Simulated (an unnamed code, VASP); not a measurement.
# Cross-check of H23C11 (amorphous polyisobutylene at 460 K) between VASP and the unnamed code

Wanted: the spread between two codes on one cell, functional and k mesh. Of the first pair: The structure shown is the start of the unnamed-code relaxation below; VASP solves that cell, so the two are compared at the walk's first step.

Program: the unnamed code. Level of theory: plane waves, with VASP 6.6.1 beside it; LDA. Results are calculated unless marked as measured.

## 1. Set-up

The cell holds 136 atoms: 44 C and 92 H. Its edges and angles: a = 10.034 Å, b = 10.097 Å, c = 10.028 Å, α = 89.2°, β = 93.4°, γ = 93.2°. As first built, before any earlier steps moved the atoms or strained the cell (in the runner's words): 2 polyisobutylene chains of 5 units placed at random, at 0.803 g/cm^3; overlaps pushed apart, then 20 ps at 800 K with MMFF94 bonds, angles, torsions, charges and radii (Halgren, J. Comput. Chem. 17, 490 (1996)) in harmonic and 12-6 forms; charges of ions scaled by 0.8. Snapshot after 30 ps at 460 K and fixed volume.

## 2. The unnamed code: relaxation, LDA

The unnamed code runs on its default PAW (the set named soft_2) files.

The two programs are compared at the cell with which this relaxation starts, whose forces are those of its first step.

input.yaml reads:

```yaml
crystal:
  lattice:
    - [10.02602, -0.28373, -0.29569]
    - [-0.28373, 10.09319, 0.06836]
    - [-0.29569, 0.06836, 10.02378]
  atoms:
    - { symbol: C, position: [0.78476, 0.66019, 0.96458] }
    - { symbol: C, position: [0.91509, 0.73605, 0.97441] }
    - { symbol: C, position: [0.98951, 0.73387, 0.1084] }
    - { symbol: C, position: [0.9035, 0.78745, 0.20882] }
    - { symbol: C, position: [0.11046, 0.82482, 0.10344] }
    - { symbol: C, position: [0.02034, 0.59723, 0.15705] }
    - { symbol: C, position: [0.11753, 0.51087, 0.09738] }
    - { symbol: C, position: [0.08943, 0.49082, 0.95133] }
    - { symbol: C, position: [0.25844, 0.56567, 0.11551] }
    - { symbol: C, position: [0.11827, 0.38016, 0.17272] }
    - { symbol: C, position: [0.99525, 0.29268, 0.19745] }
    - { symbol: C, position: [0.90645, 0.27816, 0.07401] }
    - { symbol: C, position: [0.04505, 0.15892, 0.23001] }
    - { symbol: C, position: [0.93195, 0.342, 0.3194] }
    - { symbol: C, position: [0.78951, 0.30828, 0.34871] }
    - { symbol: C, position: [0.69493, 0.36764, 0.24744] }
    - { symbol: C, position: [0.75668, 0.16292, 0.35371] }
    - { symbol: C, position: [0.75864, 0.37215, 0.47754] }
    - { symbol: C, position: [0.84278, 0.36763, 0.60607] }
    - { symbol: C, position: [0.96309, 0.46152, 0.60722] }
    - { symbol: C, position: [0.88411, 0.23288, 0.64314] }
    - { symbol: C, position: [0.75688, 0.41093, 0.71165] }
    - { symbol: H, position: [0.73789, 0.6669, 0.86497] }
    - { symbol: H, position: [0.71575, 0.69626, 0.03246] }
    - { symbol: H, position: [0.79425, 0.55574, 0.98627] }
    - { symbol: H, position: [0.89983, 0.83952, 0.94998] }
    - { symbol: H, position: [0.97823, 0.70334, 0.89919] }
    - { symbol: H, position: [0.95954, 0.80318, 0.30333] }
    - { symbol: H, position: [0.81805, 0.72094, 0.22724] }
    - { symbol: H, position: [0.86637, 0.88166, 0.17522] }
[... 100 atom lines left out ...]
    - { symbol: H, position: [0.79616, 0.72678, 0.64646] }
    - { symbol: H, position: [0.76678, 0.65896, 0.48713] }
    - { symbol: H, position: [0.84288, 0.8179, 0.5054] }
    - { symbol: H, position: [0.67021, 0.91951, 0.70932] }
    - { symbol: H, position: [0.56287, 0.99408, 0.59117] }
    - { symbol: H, position: [0.73272, 0.99399, 0.56603] }
kpoints:
  mp_grid: { grid: [1, 1, 1] }
hamiltonian:
  xc: lda
scf:
  occupations: { method: fixed }
output:
  forces: true
  eigenvalues: true
  stress: true
relax:
  f_tol: 0.05
  max_steps: 70
```

Started as:

```bash
> dft run input.yaml --threads 4 --pin off --max-ram 8192MiB --backend cpu --events-out ev --progress --plain --runs-dir out
```

Numbers of over 12 decimals in the logs are rounded to 6 here.

The program printed:

```text
Warning: output.stress: scf.convergence.dr2_threshold = 1e-7 eV (the SCF's general default) is looser than the 1.08e-8 eV advised for a printed stress (1e-10 eV for each atom of the cell: 136, of which 108 are counted). What an SCF threshold leaves in a stress goes as its square root, and in the free energy as the threshold itself, and one threshold admits the most on a small cell: [figures from the program's tests c [...]
Engine: dft, x86_64-unknown-linux-gnu
Pseudopotentials: kind: paw
Pseudopotential: C, paw, valence charge 4, recommended cutoff 420 eV (normal), C.paw
Pseudopotential: H, paw, valence charge 1, recommended cutoff 420 eV (normal), H.paw
Functional definition: SPW92
  exchange = slater_x
  correlation = pw_c
Crystal: 136 atoms, lattice volume = 1012.627 Å³
Basis set: ecut = 420 eV, 19771 PW (Γ)
Bands: 270, of which v1, the nominal top of the filled ones, is band 134 counted from 1 (133 counted from 0)
Symmetry: 1 space group operations
Space group: P1 (ITA 1), of the structure as read, at distance tolerance 1.0e-4 Å
k-points: 1
Non-local potential: C, projectors of the file, l = 0: 2, l = 1: 2, l = 2: 1
Non-local potential: H, projectors of the file, l = 0: 2, l = 1: 1
PAW form: soft (Blöchl's): semilocal exchange-correlation on the pseudo side does not see the compensation charge
PAW frozen core: C, regenerated for the run's functional, and the local potential with it (the file was generated under x = pbe(κ = 0.804, μ = 0.219515), c = pbe(β = 0.066725))
PAW one-centre angular grid: C, 110 points (default); XC on 64 Gauss nodes
PAW one-centre angular grid: H, 110 points (default); XC on 64 Gauss nodes
Initial density: superposition of atomic densities (neutral atoms: chi_scale 0, normalization atom), corrected by the library's trained network
Initial wavefunctions: pseudopotential atomic-orbital guess
Functional: x = slater, c = lda
SCF iter   1: F=—  HF=-12144.280214 eV  |F-HF|=—  |Δ(HF+E_count)|=         —  Δρ=1.01e-2  dr2=6.72e-1  ethr=1.77e-3  ⟨swp⟩=4.0  Hψ=923  notcnv=0  defer=133
preconditioner: auto → Resta (q_TF=auto, 2.186 Å⁻¹)  ε∞=2.4  [insulator: Δε(μ)=5.153 eV  Ē_g=16.075 eV  n_scr=176 (ndim 8)  ℏωp=19.1 eV  f_vac=0.157  ε∞_Penn≈2.4]
SCF iter   2: F=—  HF=-12144.099344 eV  |F-HF|=—  |Δ(HF+E_count)|=   1.81e-1  Δρ=4.72e-3  dr2=1.36e-1  ethr=2.51e-4  ⟨swp⟩=2.0  Hψ=313  notcnv=0  defer=134
SCF iter   3: F=—  HF=-12144.062632 eV  |F-HF|=—  |Δ(HF+E_count)|=   3.67e-2  Δρ=1.02e-3  dr2=8.94e-3  ethr=5.06e-5  ⟨swp⟩=2.0  Hψ=244  notcnv=0  defer=134
SCF iter   4: F=—  HF=-12144.062355 eV  |F-HF|=—  |Δ(HF+E_count)|=   2.78e-4  Δρ=2.45e-4  dr2=5.22e-4  ethr=3.34e-6  ⟨swp⟩=2.0  Hψ=406  notcnv=0  defer=134
SCF iter   5: F=—  HF=-12144.062695 eV  |F-HF|=—  |Δ(HF+E_count)|=   3.41e-4  Δρ=6.51e-5  dr2=6.81e-5  ethr=1.95e-7  ⟨swp⟩=3.0  Hψ=279  notcnv=0  defer=134
SCF iter   6: F=-12144.062739 eV  HF=-12144.062729 eV  |F-HF|=9.97e-6  |Δ(HF+E_count)|=   3.35e-5  Δρ=1.78e-5  dr2=7.56e-6  ethr=2.33e-8  ⟨swp⟩=16.0  Hψ=1887  notcnv=0
SCF 1 converged in 6 iterations: F = -12144.062739 eV  dr2 = 7.56e-6
  greatest PAW one-centre occupation: 0.666 electrons in one spin orbital (limit 2), on the C atom at site 88 (counted from 0), in its partial waves of l = 0
relax step   1: F+E_penalty+E_count = -12144.06273891 eV  Δ(F+E_penalty+E_count) = +0.000e0 eV  max|allowed force component| = 7.447e-1 eV/Å  Δτ_max = 0.0000 Å  (6 SCF iters, dr2 threshold 6.25e-5 eV, accepted)
Initial density: handed on by an earlier stage of this run
Initial wavefunctions: those handed on with the density
iter 1 solved again at ethr=7.67e-4 eV; its pass at ethr=3.10e-3 eV (dr2=2.06e0 eV) is discarded
SCF iter   1: F=—  HF=-12145.850060 eV  |F-HF|=—  |Δ(HF+E_count)|=         —  Δρ=1.68e-2  dr2=2.07e0  ethr=7.67e-4  ⟨swp⟩=1.0  Hψ=943  notcnv=0  defer=128
preconditioner: auto → Resta (q_TF=auto, 2.186 Å⁻¹)  ε∞=2.5  [insulator: Δε(μ)=4.974 eV  Ē_g=15.763 eV  n_scr=176 (ndim 8)  ℏωp=19.1 eV  f_vac=0.131  ε∞_Penn≈2.5]
[...]
- { symbol: H, position: [0.860849, 0.886064, 0.172578] }
    - { symbol: H, position: [0.176098, 0.823926, 0.192309] }
    - { symbol: H, position: [0.171148, 0.806854, 0.015298] }
    - { symbol: H, position: [0.081455, 0.931964, 0.087130] }
    - { symbol: H, position: [0.926114, 0.539325, 0.159180] }
    - { symbol: H, position: [0.055626, 0.610675, 0.265388] }
    - { symbol: H, position: [0.145447, 0.403522, 0.915861] }
    - { symbol: H, position: [0.125612, 0.575575, 0.891066] }
    - { symbol: H, position: [0.984745, 0.467639, 0.923524] }
    - { symbol: H, position: [0.294520, 0.595403, 0.216972] }
    - { symbol: H, position: [0.334574, 0.494044, 0.083049] }
    - { symbol: H, position: [0.282866, 0.656816, 0.049261] }
    - { symbol: H, position: [0.176398, 0.401179, 0.276710] }
    - { symbol: H, position: [0.194769, 0.318158, 0.126332] }
    - { symbol: H, position: [0.862143, 0.361502, 0.042828] }
    - { symbol: H, position: [0.833684, 0.191891, 0.087890] }
    - { symbol: H, position: [0.972880, 0.241715, 0.994825] }
    - { symbol: H, position: [0.971042, 0.083051, 0.268570] }
    - { symbol: H, position: [0.126661, 0.162255, 0.326164] }
    - { symbol: H, position: [0.100475, 0.113123, 0.156205] }
    - { symbol: H, position: [0.992562, 0.303556, 0.412622] }
    - { symbol: H, position: [0.948036, 0.449713, 0.330791] }
    - { symbol: H, position: [0.721363, 0.479023, 0.232051] }
    - { symbol: H, position: [0.693011, 0.325026, 0.147800] }
[...]
- { symbol: C, position: [0.618151, 0.947703, 0.982115] }
    - { symbol: C, position: [0.595716, 0.093798, 0.972133] }
    - { symbol: C, position: [0.450040, 0.131654, 0.958644] }
    - { symbol: C, position: [0.451200, 0.281341, 0.966738] }
    - { symbol: C, position: [0.380218, 0.072353, 0.077897] }
    - { symbol: C, position: [0.390762, 0.075992, 0.825102] }
    - { symbol: C, position: [0.258638, 0.117949, 0.759025] }
    - { symbol: C, position: [0.148328, 0.102904, 0.856097] }
    - { symbol: C, position: [0.268326, 0.261015, 0.708895] }
    - { symbol: C, position: [0.220330, 0.040110, 0.629932] }
    - { symbol: C, position: [0.210649, 0.888416, 0.614816] }
    - { symbol: C, position: [0.130339, 0.864977, 0.483499] }
    - { symbol: C, position: [0.135272, 0.820892, 0.725472] }
    - { symbol: C, position: [0.352661, 0.843116, 0.606222] }
    - { symbol: C, position: [0.389771, 0.701879, 0.580022] }
    - { symbol: C, position: [0.339765, 0.601836, 0.682831] }
    - { symbol: C, position: [0.340868, 0.652446, 0.442674] }
    - { symbol: C, position: [0.543055, 0.700998, 0.595186] }
    - { symbol: C, position: [0.637280, 0.805199, 0.531253] }
    - { symbol: C, position: [0.602632, 0.830404, 0.384137] }
    - { symbol: C, position: [0.774852, 0.749743, 0.543796] }
    - { symbol: C, position: [0.651378, 0.935704, 0.605529] }
[...]
- { symbol: H, position: [0.508916, 0.881705, 0.366787] }
    - { symbol: H, position: [0.592042, 0.736856, 0.327937] }
    - { symbol: H, position: [0.804695, 0.726578, 0.649042] }
    - { symbol: H, position: [0.777583, 0.658236, 0.485667] }
    - { symbol: H, position: [0.850710, 0.821796, 0.506081] }
    - { symbol: H, position: [0.669492, 0.918781, 0.713944] }
    - { symbol: H, position: [0.564271, 0.996692, 0.590626] }
    - { symbol: H, position: [0.738316, 0.994593, 0.570415] }
```

Wall time 29 s (4 threads of Intel Xeon Platinum 8259CL at 2.50GHz (Skylake/Cascade Lake), shared host); peak memory 1.1 GiB.

Reading the cycles: dr2 is the Hartree energy of the density residual (eV), the measure of convergence; HF is the Harris–Foulkes estimate of the energy, which meets the free energy F at convergence.

## 3. VASP: single point, LDA, start cell, pair 1

The same cell, functional (in two slightly different forms) and mesh now go to VASP, with its own data sets.

Lines of VASP's logs that name or quote its potential files are left out.

INCAR reads:

```
SYSTEM = H23C11
PREC = Accurate
ENCUT = 520
EDIFF = 1E-06
NELM = 120
ISMEAR = 0
SIGMA = 0.01
LREAL = Auto
ALGO = Normal
GGA = CA
NBANDS = 229
LORBIT = 11
LWAVE = .FALSE.
LCHARG = .FALSE.
ISIF = 2
LASPH = .TRUE.
GGA_COMPAT = .FALSE.
EFERMI = MIDGAP
```

POSCAR reads:

```
H23C11
1.0
   10.0260200000     -0.2837300000     -0.2956900000
   -0.2837300000     10.0931900000      0.0683600000
   -0.2956900000      0.0683600000     10.0237800000
C H
44 92
Direct
    0.7847612188      0.6601898670      0.9645777806
    0.9150853005      0.7360533715      0.9744093510
    0.9895126638      0.7338654977      0.1084044097
    0.9034958769      0.7874491841      0.2088159027
    0.1104638788      0.8248205604      0.1034418484
    0.0203359019      0.5972278630      0.1570452091
    0.1175285217      0.5108681576      0.0973813333
    0.0894331247      0.4908202610      0.9513269453
    0.2584428577      0.5656716766      0.1155102818
    0.1182656960      0.3801621250      0.1727174879
    0.9952529414      0.2926810601      0.1974483344
    0.9064519303      0.2781606804      0.0740053859
    0.0450530792      0.1589249294      0.2300088027
    0.9319529973      0.3420017731      0.3193994621
    0.7895135939      0.3082841977      0.3487084679
    0.6949292936      0.3676397165      0.2474367745
    0.7566825652      0.1629231159      0.3537094832
    0.7586355578      0.3721522000      0.4775424664
    0.8427787028      0.3676331215      0.6060657591
    0.9630937017      0.4615239682      0.6072187736
    0.8841140271      0.2328782627      0.6431410225
    0.7568826736      0.4109307371      0.7116488403
    0.6132943787      0.9446117533      0.9766546508
    0.5909723600      0.0879480109      0.9727999309
    0.4480270988      0.1252268761      0.9607968874
    0.4499055988      0.2717293952      0.9718446699
    0.3791846126      0.0649412393      0.0763865243
    0.3892302802      0.0732834075      0.8290367354
    0.2595870980      0.1156753875      0.7653449836
    0.1511332958      0.1026990122      0.8604506583
[... 100 atom lines left out ...]
    0.7961643051      0.7267775548      0.6464562580
    0.7667755969      0.6589648122      0.4871297097
    0.8428772287      0.8178980490      0.5054000444
    0.6702093437      0.9195080096      0.7093248887
    0.5628706799      0.9940752889      0.5911722169
    0.7327229404      0.9939871666      0.5660349572
```

KPOINTS reads:

```
Automatic mesh
0
Gamma
1 1 1
0 0 0
```

The projector-augmented-wave data sets are C and H (LDA family, release 64).

Started as:

```bash
> export OMP_NUM_THREADS=4
> mpirun -np 1 vasp_gam
```

The program printed:

```text
[banner, memory and clock lines left out]
running    1 mpi-ranks, on    1 nodes
[...]
Offloading initialized ...    1 GPUs detected
[...]
LDA part: xc-table for (Slater(with rela. corr.)+CA(PZ))
 , standard interpolation
 POSCAR, INCAR and KPOINTS ok, starting setup
[...]
entering main loop
       N       E                     dE             d eps       ncg     rms          rms(c)
DAV:   1     0.144765026361E+04    0.14477E+04   -0.13654E+05   466   0.109E+03
DAV:   2    -0.692476199314E+03   -0.21401E+04   -0.20257E+04   575   0.254E+02
DAV:   3    -0.871126054055E+03   -0.17865E+03   -0.17716E+03   588   0.726E+01
DAV:   4    -0.875340651021E+03   -0.42146E+01   -0.42037E+01   588   0.129E+01
[...]
DAV:  16    -0.781604910526E+03   -0.81994E-05   -0.22728E-05   548   0.147E-02    0.901E-03
DAV:  17    -0.781604911026E+03   -0.50031E-06   -0.13548E-05   596   0.973E-03    0.472E-03
DAV:  18    -0.781604911527E+03   -0.50137E-06   -0.39589E-06   524   0.470E-03
   1 F= -.78160491E+03 E0= -.78160491E+03  d E =0.000000E+00
```

From OUTCAR (step 3):

```text
  FREE ENERGIE OF THE ION-ELECTRON SYSTEM (eV)
  ---------------------------------------------------
  free  energy   TOTEN  =      -781.6049115275 eV

  energy  without entropy=     -781.6049115275  energy(sigma->0) =     -781.60491153
```

The run ends at a pressure of 7.91 GPa, with forces up to 0.82 eV/Å.

(Continued in part 2 of 2.)

[Lines on the potential files, build, host, timing and source positions are cut from VASP's logs without a mark.]

[Logs are printed without paths, hosts, clocks, repeated set-up lines and the standing remarks that a program may print on its own settings, such as how far it seeks lower states.]

[Hosts, paths, dates, database ids (printed as entryN), source tags and the programs' standing remarks are cut or masked in the printed files.]

[VASP runs that did not converge can be left out without a line of their own.]

[The MMFF94 radii named for the starting cell were scaled by 0.96; in molecules described by MMFF94, hydrogen bound to N, O or S took a small fixed 12-6 site in their place.]
